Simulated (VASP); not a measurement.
# LaTe (Fm-3m) in VASP: notebook

Runs on LaTe. Level: PBEsol+D3(BJ). Tasks: single point.

All numbers are computed with VASP 6.6.1; they aren't measurements. Logs are shortened: lines on timing, memory, paths and dates and some standing lists are left out, and cuts for length are marked.

### Step 1. The structure

The structure is cubic, space group Fm-3m (No. 225). Conventional cell: a = 6.327 Å, b = 6.327 Å, c = 6.327 Å, α = 90.00°, β = 90.00°, γ = 90.00°. Around La (site symmetry m-3m) lie 6 Te at 3.16 Å. Te (site symmetry m-3m) has 6 La at 3.16 Å as nearest neighbours.

### Step 2. Single point, PBEsol+D3(BJ)

INCAR reads:

```
PREC     = Accurate       # precision mode
ENCUT    = 520            # plane-wave cutoff, eV
EDIFF    = 1E-7           # SCF threshold, eV
ISMEAR   = -1             # smearing method
SIGMA    = 0.01           # smearing width, eV
LREAL    = False          # projectors in reciprocal space
LASPH    = True           # aspherical terms in the spheres
NELM     = 80             # most SCF steps
ALGO     = Normal         # electronic algorithm
ISIF     = 2              # what is computed and relaxed
LWAVE    = False          # write WAVECAR
LCHARG   = False          # write CHGCAR
GGA      = PS             # functional
IVDW     = 12             # dispersion correction
NBANDS   = 16             # bands
```

KPOINTS reads:

```
Automatic mesh
0
Gamma
  8 8 8
```

POSCAR reads:

```
LaTe
1.0
    0.0000000000      3.1634470883      3.1634470883
    3.1634470883      0.0000000000      3.1634470883
    3.1634470883      3.1634470883      0.0000000000
La Te
1 1
Direct
    0.0000000000      0.0000000000      0.0000000000
    0.5000000000      0.5000000000      0.5000000000
```

Potentials or basis: VASP PAW PBE potentials, release 64 (La, Te).

Launch:

```
$ cat potpaw_PBE.64/La/POTCAR potpaw_PBE.64/Te/POTCAR > POTCAR
$ mpirun -np 1 vasp_std > vasp.out
```

OUTCAR:

```text
PREC = Accurate
   ENCUT = 520
   EDIFF = 1E-7
   ISMEAR = -1
   LREAL = False
   LASPH = True
   NELM = 80
   ISIF = 2
   GGA = PS
   IVDW = 12
 IVDW          = 12

 ion  position               nearest neighbor table
   1  0.000  0.000  0.000-   2 3.16   2 3.16   2 3.16   2 3.16   2 3.16   2 3.16
   2  0.500  0.500  0.500-   1 3.16   1 3.16   1 3.16   1 3.16   1 3.16   1 3.16

  LATTYP: Found a face centered cubic cell.
 ALAT       =     6.3268941766

  Lattice vectors:

 A1 = (   0.0000000000,   3.1634470883,   3.1634470883)
 A2 = (   3.1634470883,   0.0000000000,   3.1634470883)
 A3 = (   3.1634470883,   3.1634470883,   0.0000000000)

Analysis of symmetry for initial positions (statically):
=====================================================================
 Subroutine PRICEL returns:
 Original cell was already a primitive cell.

 Routine SETGRP: Setting up the symmetry group for a
 face centered cubic supercell.

 Subroutine GETGRP returns: Found 48 space group operations
 (whereof 48 operations were pure point group operations)
 out of a pool of 48 trial point group operations.

The static configuration has the point symmetry O_h .

Analysis of symmetry for dynamics (positions and initial velocities):
=====================================================================
 Subroutine PRICEL returns:
 Original cell was already a primitive cell.

 Routine SETGRP: Setting up the symmetry group for a
 face centered cubic supercell.

 Subroutine GETGRP returns: Found 48 space group operations
 (whereof 48 operations were pure point group operations)
 out of a pool of 48 trial point group operations.

The dynamic configuration has the point symmetry O_h .

 Subroutine INISYM returns: Found 48 space group operations
 (whereof 48 operations are pure point group operations),
 and found     1 'primitive' translations

----------------------------------------------------------------------------------------

                                     Primitive cell

  volume of cell :      63.3157

  direct lattice vectors                    reciprocal lattice vectors
     0.000000000  3.163447088  3.163447088    -0.158055433  0.158055433  0.158055433
     3.163447088  0.000000000  3.163447088     0.158055433 -0.158055433  0.158055433
     3.163447088  3.163447088  0.000000000     0.158055433  0.158055433 -0.158055433

  length of vectors
[... 80 lines left out ...]
   ENCUT  =  520.0 eV  38.22 Ry    6.18 a.u.   8.32  8.32  8.32*2*pi/ulx,y,z
   NELM   =     80;   NELMIN=  2; NELMDL= -5     # of ELM steps
   EDIFF  = 0.1E-06   stopping-criterion for ELM
   LREAL  =      F    real-space projection
   EDIFFG = 0.1E-05   stopping-criterion for IOM
   NSW    =      0    number of steps for IOM
   IBRION =     -1    ionic relax: 0-MD 1-quasi-New 2-CG
   NFREE  =      0    steps in history (QN), initial steepest desc. (CG)
   ISIF   =      2    stress and relaxation
   ISYM   =      2    0-nonsym 1-usesym 2-fastsym
   POTIM  = 0.5000    time-step for ionic-motion
   TEBEG  =    0.0;   TEEND  =   0.0 temperature during run
   PSTRESS=    0.0 pullay stress
   NELECT =      17.0000    total number of electrons
   NUPDOWN=      -1.0000    fix difference up-down
   EMIN   =  10.00;   EMAX   =-10.00  energy-range for DOS
   EFERMI =   0.00;   METHOD = LEGACY
   ISMEAR =    -1;   SIGMA  =   0.01  broadening in eV -4-tet -1-fermi 0-gaus
   EFERMI_NEDOS =   21; number of points for ismear=-14 and -15
   IALGO  =     38    algorithm
   IMIX   =      4    mixing-type and parameters
     AMIX     =   0.40;   BMIX     =  1.00
     AMIX_MAG =   1.60;   BMIX_MAG =  1.00
  volume/ion in A,a.u.               =      31.66       213.64
  Fermi-wavevector in a.u.,A,eV,Ry     =   1.056138  1.995811 15.176305  1.115427
  Thomas-Fermi vector in A             =   2.191362
   LORBIT       =      0    0 simple, 1 ext, 2 COOP (PROOUT), +10 PAW based schemes
   GGA     = PS    functional components
   LHFCALC =     F    Hartree Fock is set to
   AEXX    =    0.0000 exact exchange contribution
   IVDW    =    12    specifies the selected vdW correction
   LEPSILON=     F    determine dielectric tensor
   LRPA    =     F    only Hartree local field effects (RPA)
 non-spin polarized calculation
  energy-cutoff  :      520.00
  volume of cell :       63.32
 maximum number of plane-waves:      1727
 NGX is ok and might be reduce to    36
   NGX = 17   NGY = 17   NGZ = 17

 number of electron      17.0000000 magnetization

 Free energy of the ion-electron system (eV)
  ---------------------------------------------------
  ext. energy  EPLUGINS =         0.00000000
  ---------------------------------------------------
  free energy    TOTEN  =       -12.05542275 eV

  energy without entropy =      -12.05470190  energy(sigma->0) =      -12.05506232

 E-fermi :   8.6915     XC(G=0):  -9.9029

 val. band max:        8.6841762854   @ k =   0.3750   0.1250   0.0000
 cond. band min:       8.7242662806   @ k =   0.1250   0.0000   0.0000
 fundamental gap:      0.0400899952
 Fermi energy:         8.6915078516

 k-point     1 :       0.0000    0.0000    0.0000
  band No.  band energies     occupation
      1     -24.5345      2.00000
      2      -8.2121      2.00000
      3      -8.2121      2.00000
      4      -8.2121      2.00000
      5      -3.6917      2.00000
      6       6.4760      2.00000
[... 433 lines left out ...]
      3      -8.3492      2.00000
      4      -8.2747      2.00000
      5      -2.6920      2.00000
      6       3.9353      2.00000
[... 8 lines left out ...]
     15      10.4774      0.00000
     16      10.9304      0.00000

 [... further k-points ...]

------------------------ aborting loop because EDIFF is reached ----------------------------------------

 Edisp (eV)   -1.03016

 E8    (eV) :    -0.7565

  FORCE on cell =-STRESS in cart. coord.  units (eV):
  Direction    XX          YY          ZZ          XY          YZ          ZX
  --------------------------------------------------------------------------------------
  -------------------------------------------------------------------------------------
  Total      -0.27134    -0.27134    -0.27134     0.00000     0.00000     0.00000
  in kB      -6.86618    -6.86618    -6.86618     0.00000     0.00000     0.00000
  external pressure =       -6.87 kB  Pullay stress =        0.00 kB

 VOLUME and BASIS-vectors are now :
 -----------------------------------------------------------------------------
  energy-cutoff  :      520.00
  volume of cell :       63.32
      direct lattice vectors                 reciprocal lattice vectors
     0.000000000  3.163447088  3.163447088    -0.158055433  0.158055433  0.158055433
     3.163447088  0.000000000  3.163447088     0.158055433 -0.158055433  0.158055433
     3.163447088  3.163447088  0.000000000     0.158055433  0.158055433 -0.158055433

 POSITION                                       TOTAL-FORCE (eV/Angst)
 -----------------------------------------------------------------------------------
      0.00000      0.00000      0.00000        -0.000000      0.000000     -0.000000
      3.16345      3.16345      3.16345         0.000000     -0.000000      0.000000
 -----------------------------------------------------------------------------------
    total drift:                                0.000000      0.000000      0.000000

  FREE ENERGIE OF THE ION-ELECTRON SYSTEM (eV)
  ---------------------------------------------------
  free  energy   TOTEN  =       -13.0855846321 eV

  energy  without entropy=      -13.0848637843  energy(sigma->0) =      -13.08522421
```

It took 27 s on 1 thread of Intel Xeon Platinum 8559C (Emerald Rapids), shared host; peak memory 0.23 GiB.

Results:

| Property | Result |
| --- | --- |
| Free energy | -13.0856 eV |
| Pressure | -0.7 GPa |
| Band gap on the k mesh | none (metal or under the smearing width) |
| Dispersion energy per atom | -0.515 eV |

Levels at points of the mesh, in eV from the Fermi level:
```
           k point  band 6  band 7  band 8  band 9  band 10  band 11  band 12  band 13
(0.00, 0.00, 0.00)   -2.22   -2.22   -2.22   -0.02    -0.02    -0.02     0.72     0.72
(0.50, 0.00, 0.00)   -5.35   -3.95   -3.95    0.95     1.41     1.41     1.68     1.68
(0.50, 0.50, 0.00)   -3.57   -2.61   -2.61   -1.72     1.53     1.54     1.63     1.63
```

Caveat: three body term missing; the PAW data sets were made with another functional, which shifts forces and pressure a little; pairwise dispersion overbinds metals, which lowers pressure and volume. The run has no spin-orbit coupling, so splittings on La, Te are missing.

### Step 3. Single point, PBEsol+D3(BJ)

This run uses another cell than the first one, of 32.66 Å³/atom, 1.032 times its volume.

INCAR reads:

```
ALGO = Normal ; EDIFF = 1E-6
ENCUT = 520 ; GGA = PS
ISIF = 2 ; ISMEAR = -1
IVDW = 12 ; LASPH = T
LCHARG = T ; LELF = T
LREAL = F ; LVHAR = T
LWAVE = F ; NBANDS = 16
NELM = 60 ; PREC = Accurate
SIGMA = 0.01
```

KPOINTS reads:

```
k-points
0
Gamma
  8 8 8
```

POSCAR reads:

```
LaTe
1.0
    0.0000000000      3.1964020338      3.1964020338
    3.1964020338      0.0000000000      3.1964020338
    3.1964020338      3.1964020338      0.0000000000
La Te
1 1
Direct
    0.0000000000      0.0000000000      0.0000000000
    0.5000000000      0.5000000000      0.5000000000
```

Potentials or basis: VASP PAW PBE potentials, release 64 (La, Te).

Launch:

```
$ cat potpaw_PBE.64/La/POTCAR potpaw_PBE.64/Te/POTCAR > POTCAR
$ mpirun -np 1 vasp_std > vasp.out
```

OUTCAR:

```text
EDIFF = 1E-6
   ENCUT = 520
   GGA = PS
   ISIF = 2
   ISMEAR = -1
   IVDW = 12
   LASPH = T
   LREAL = F
   NELM = 60
   PREC = Accurate
 IVDW          = 12

 ion  position               nearest neighbor table
   1  0.000  0.000  0.000-   2 3.20   2 3.20   2 3.20   2 3.20   2 3.20   2 3.20
   2  0.500  0.500  0.500-   1 3.20   1 3.20   1 3.20   1 3.20   1 3.20   1 3.20

  LATTYP: Found a face centered cubic cell.
 ALAT       =     6.3928040676

  Lattice vectors:

 A1 = (   0.0000000000,   3.1964020338,   3.1964020338)
 A2 = (   3.1964020338,   0.0000000000,   3.1964020338)
 A3 = (   3.1964020338,   3.1964020338,   0.0000000000)

Analysis of symmetry for initial positions (statically):
=====================================================================
 Subroutine PRICEL returns:
 Original cell was already a primitive cell.

 Routine SETGRP: Setting up the symmetry group for a
 face centered cubic supercell.

 Subroutine GETGRP returns: Found 48 space group operations
 (whereof 48 operations were pure point group operations)
 out of a pool of 48 trial point group operations.

The static configuration has the point symmetry O_h .
[... 161 lines left out ...]

 E-fermi :   8.3862     XC(G=0):  -9.7689

 val. band max:        8.3783141713   @ k =   0.3750   0.1250   0.0000
 cond. band min:       8.4188230878   @ k =   0.1250   0.0000   0.0000
 fundamental gap:      0.0405089165
 Fermi energy:         8.3861510357

 k-point     1 :       0.0000    0.0000    0.0000
  band No.  band energies     occupation
      1     -24.9447      2.00000
      2      -8.6129      2.00000
      3      -8.6129      2.00000
      4      -8.6129      2.00000
      5      -3.9415      2.00000
      6       6.1432      2.00000
[... 433 lines left out ...]
      3      -8.7341      2.00000
      4      -8.6688      2.00000
      5      -3.0234      2.00000
      6       3.6782      2.00000
[... 8 lines left out ...]
     15      10.0449      0.00000
     16      10.4928      0.00000

 [... further k-points ...]

------------------------ aborting loop because EDIFF is reached ----------------------------------------

 Edisp (eV)   -0.99761

 E8    (eV) :    -0.7325

  FORCE on cell =-STRESS in cart. coord.  units (eV):
  Direction    XX          YY          ZZ          XY          YZ          ZX
  --------------------------------------------------------------------------------------
  -------------------------------------------------------------------------------------
  Total      -1.05606    -1.05606    -1.05606    -0.00000     0.00000    -0.00000
  in kB     -25.90518   -25.90518   -25.90518    -0.00000     0.00000    -0.00000
  external pressure =      -25.91 kB  Pullay stress =        0.00 kB

 VOLUME and BASIS-vectors are now :
 -----------------------------------------------------------------------------
  energy-cutoff  :      520.00
  volume of cell :       65.32
      direct lattice vectors                 reciprocal lattice vectors
     0.000000000  3.196402034  3.196402034    -0.156425880  0.156425880  0.156425880
     3.196402034  0.000000000  3.196402034     0.156425880 -0.156425880  0.156425880
     3.196402034  3.196402034  0.000000000     0.156425880  0.156425880 -0.156425880

 POSITION                                       TOTAL-FORCE (eV/Angst)
 -----------------------------------------------------------------------------------
      0.00000      0.00000      0.00000         0.000000      0.000000     -0.000000
      3.19640      3.19640      3.19640         0.000000      0.000000      0.000000
 -----------------------------------------------------------------------------------
    total drift:                                0.000000      0.000000      0.000000

  FREE ENERGIE OF THE ION-ELECTRON SYSTEM (eV)
  ---------------------------------------------------
  free  energy   TOTEN  =       -13.0649367503 eV

  energy  without entropy=      -13.0642145487  energy(sigma->0) =      -13.06457565
```

stdout:

```text
POSCAR found type information on POSCAR LaTe
 POSCAR found :  2 types and       2 ions
 scaLAPACK will be used
 -----------------------------------------------------------------------------
|                                                                             |
|                                                                             |
|     You enforced a specific xc type in the INCAR file but a different       |
|     I HOPE YOU KNOW WHAT YOU ARE DOING!                                     |
|                                                                             |
 -----------------------------------------------------------------------------

 LDA part: xc-table for (Slater+PW92), standard interpolation
 POSCAR, INCAR and KPOINTS ok, starting setup
 FFT: planning ... GRIDC
 FFT: planning ... GRID_SOFT
 FFT: planning ... GRID
 WAVECAR not read
 entering main loop
```

Wall time 26 s (1 thread of Intel Xeon Platinum 8559C (Emerald Rapids), shared host); peak memory 0.23 GiB.

Results:

```
Free energy                : -13.0649 eV
Pressure                   : -2.6 GPa
Band gap on the k mesh     : none (metal or under the smearing width)
Dispersion energy per atom : -0.499 eV
```

Caveat: three body term missing; the PAW data sets were made with another functional, which shifts forces and pressure a little; pairwise dispersion overbinds metals, which lowers pressure and volume.

### Step 4. Single point, PBEsol+D3(BJ)

This run uses another cell than the first one, of 33.66 Å³/atom, 1.063 times its volume.

INCAR reads:

```
SYSTEM = LaTe
PREC = Accurate
ENCUT = 520
EDIFF = 1E-6
ISMEAR = -1
SIGMA = 0.01
LREAL = .FALSE.
LASPH = .TRUE.
NELM = 60
ALGO = Normal
ISIF = 2
LWAVE = .FALSE.
LCHARG = .FALSE.
GGA = PS
IVDW = 12
NBANDS = 16
```

KPOINTS reads:

```
Automatic mesh
0
G
  8 8 8
  0 0 0
```

POSCAR reads:

```
LaTe
1.0
    0.0000000000      3.2286911084      3.2286911084
    3.2286911084      0.0000000000      3.2286911084
    3.2286911084      3.2286911084      0.0000000000
La Te
1 1
Direct
    0.0000000000      0.0000000000      0.0000000000
    0.5000000000      0.5000000000      0.5000000000
```

Launch:

```
$ cat potpaw_PBE.64/La/POTCAR potpaw_PBE.64/Te/POTCAR > POTCAR
$ mpirun -np 1 vasp_std > vasp.out
```

It took 24 s on 1 thread of Intel Xeon Platinum 8559C (Emerald Rapids), shared host; peak memory 0.24 GiB.

It converged, with:

| Property | Result |
| --- | --- |
| Free energy | -13.0226 eV |
| Pressure | -4.2 GPa |
| Band gap on the k mesh | none (metal or under the smearing width) |
| Dispersion energy per atom | -0.484 eV |

Levels at points of the mesh, in eV from the Fermi level:
| k point | band 6 | band 7 | band 8 | band 9 | band 10 | band 11 | band 12 | band 13 |
| --- | --- | --- | --- | --- | --- | --- | --- | --- |
| (0.00, 0.00, 0.00) | -2.27 | -2.27 | -2.27 | -0.01 | -0.01 | -0.01 | 0.65 | 0.65 |
| (0.50, 0.00, 0.00) | -5.20 | -3.85 | -3.85 | 0.84 | 1.22 | 1.22 | 1.45 | 1.45 |
| (0.50, 0.50, 0.00) | -3.64 | -2.69 | -2.69 | -1.59 | 1.33 | 1.33 | 1.41 | 1.41 |

Caveat: three body term missing; the PAW data sets were made with another functional, which shifts forces and pressure a little; pairwise dispersion overbinds metals, which lowers pressure and volume. The run has no spin-orbit coupling, so splittings on La, Te are missing.

### Step 5. Overview

| cell | gap on the mesh (eV) | pressure (GPa) |
| --- | --- | --- |
| Fm-3m, 31.66 Å³/atom | none | -0.7 |
| Fm-3m, 32.66 Å³/atom | none | -2.6 |
| Fm-3m, 33.66 Å³/atom | none | -4.2 |

Alike in all rows: task single point; level PBEsol+D3(BJ); potentials or basis VASP PAW PBE potentials, release 64 (La, Te); no spin polarisation; k mesh 8 × 8 × 8; cutoff (eV) 520; smearing fermi-dirac 0.01 eV.

Every run on the cell as given and a fine mesh finds a metal.

Caveats: three body term missing; the PAW data sets were made with another functional, which shifts forces and pressure a little; pairwise dispersion overbinds metals, which lowers pressure and volume.

Total energies depend on the potentials used, so only differences within one code and one set of settings carry meaning.
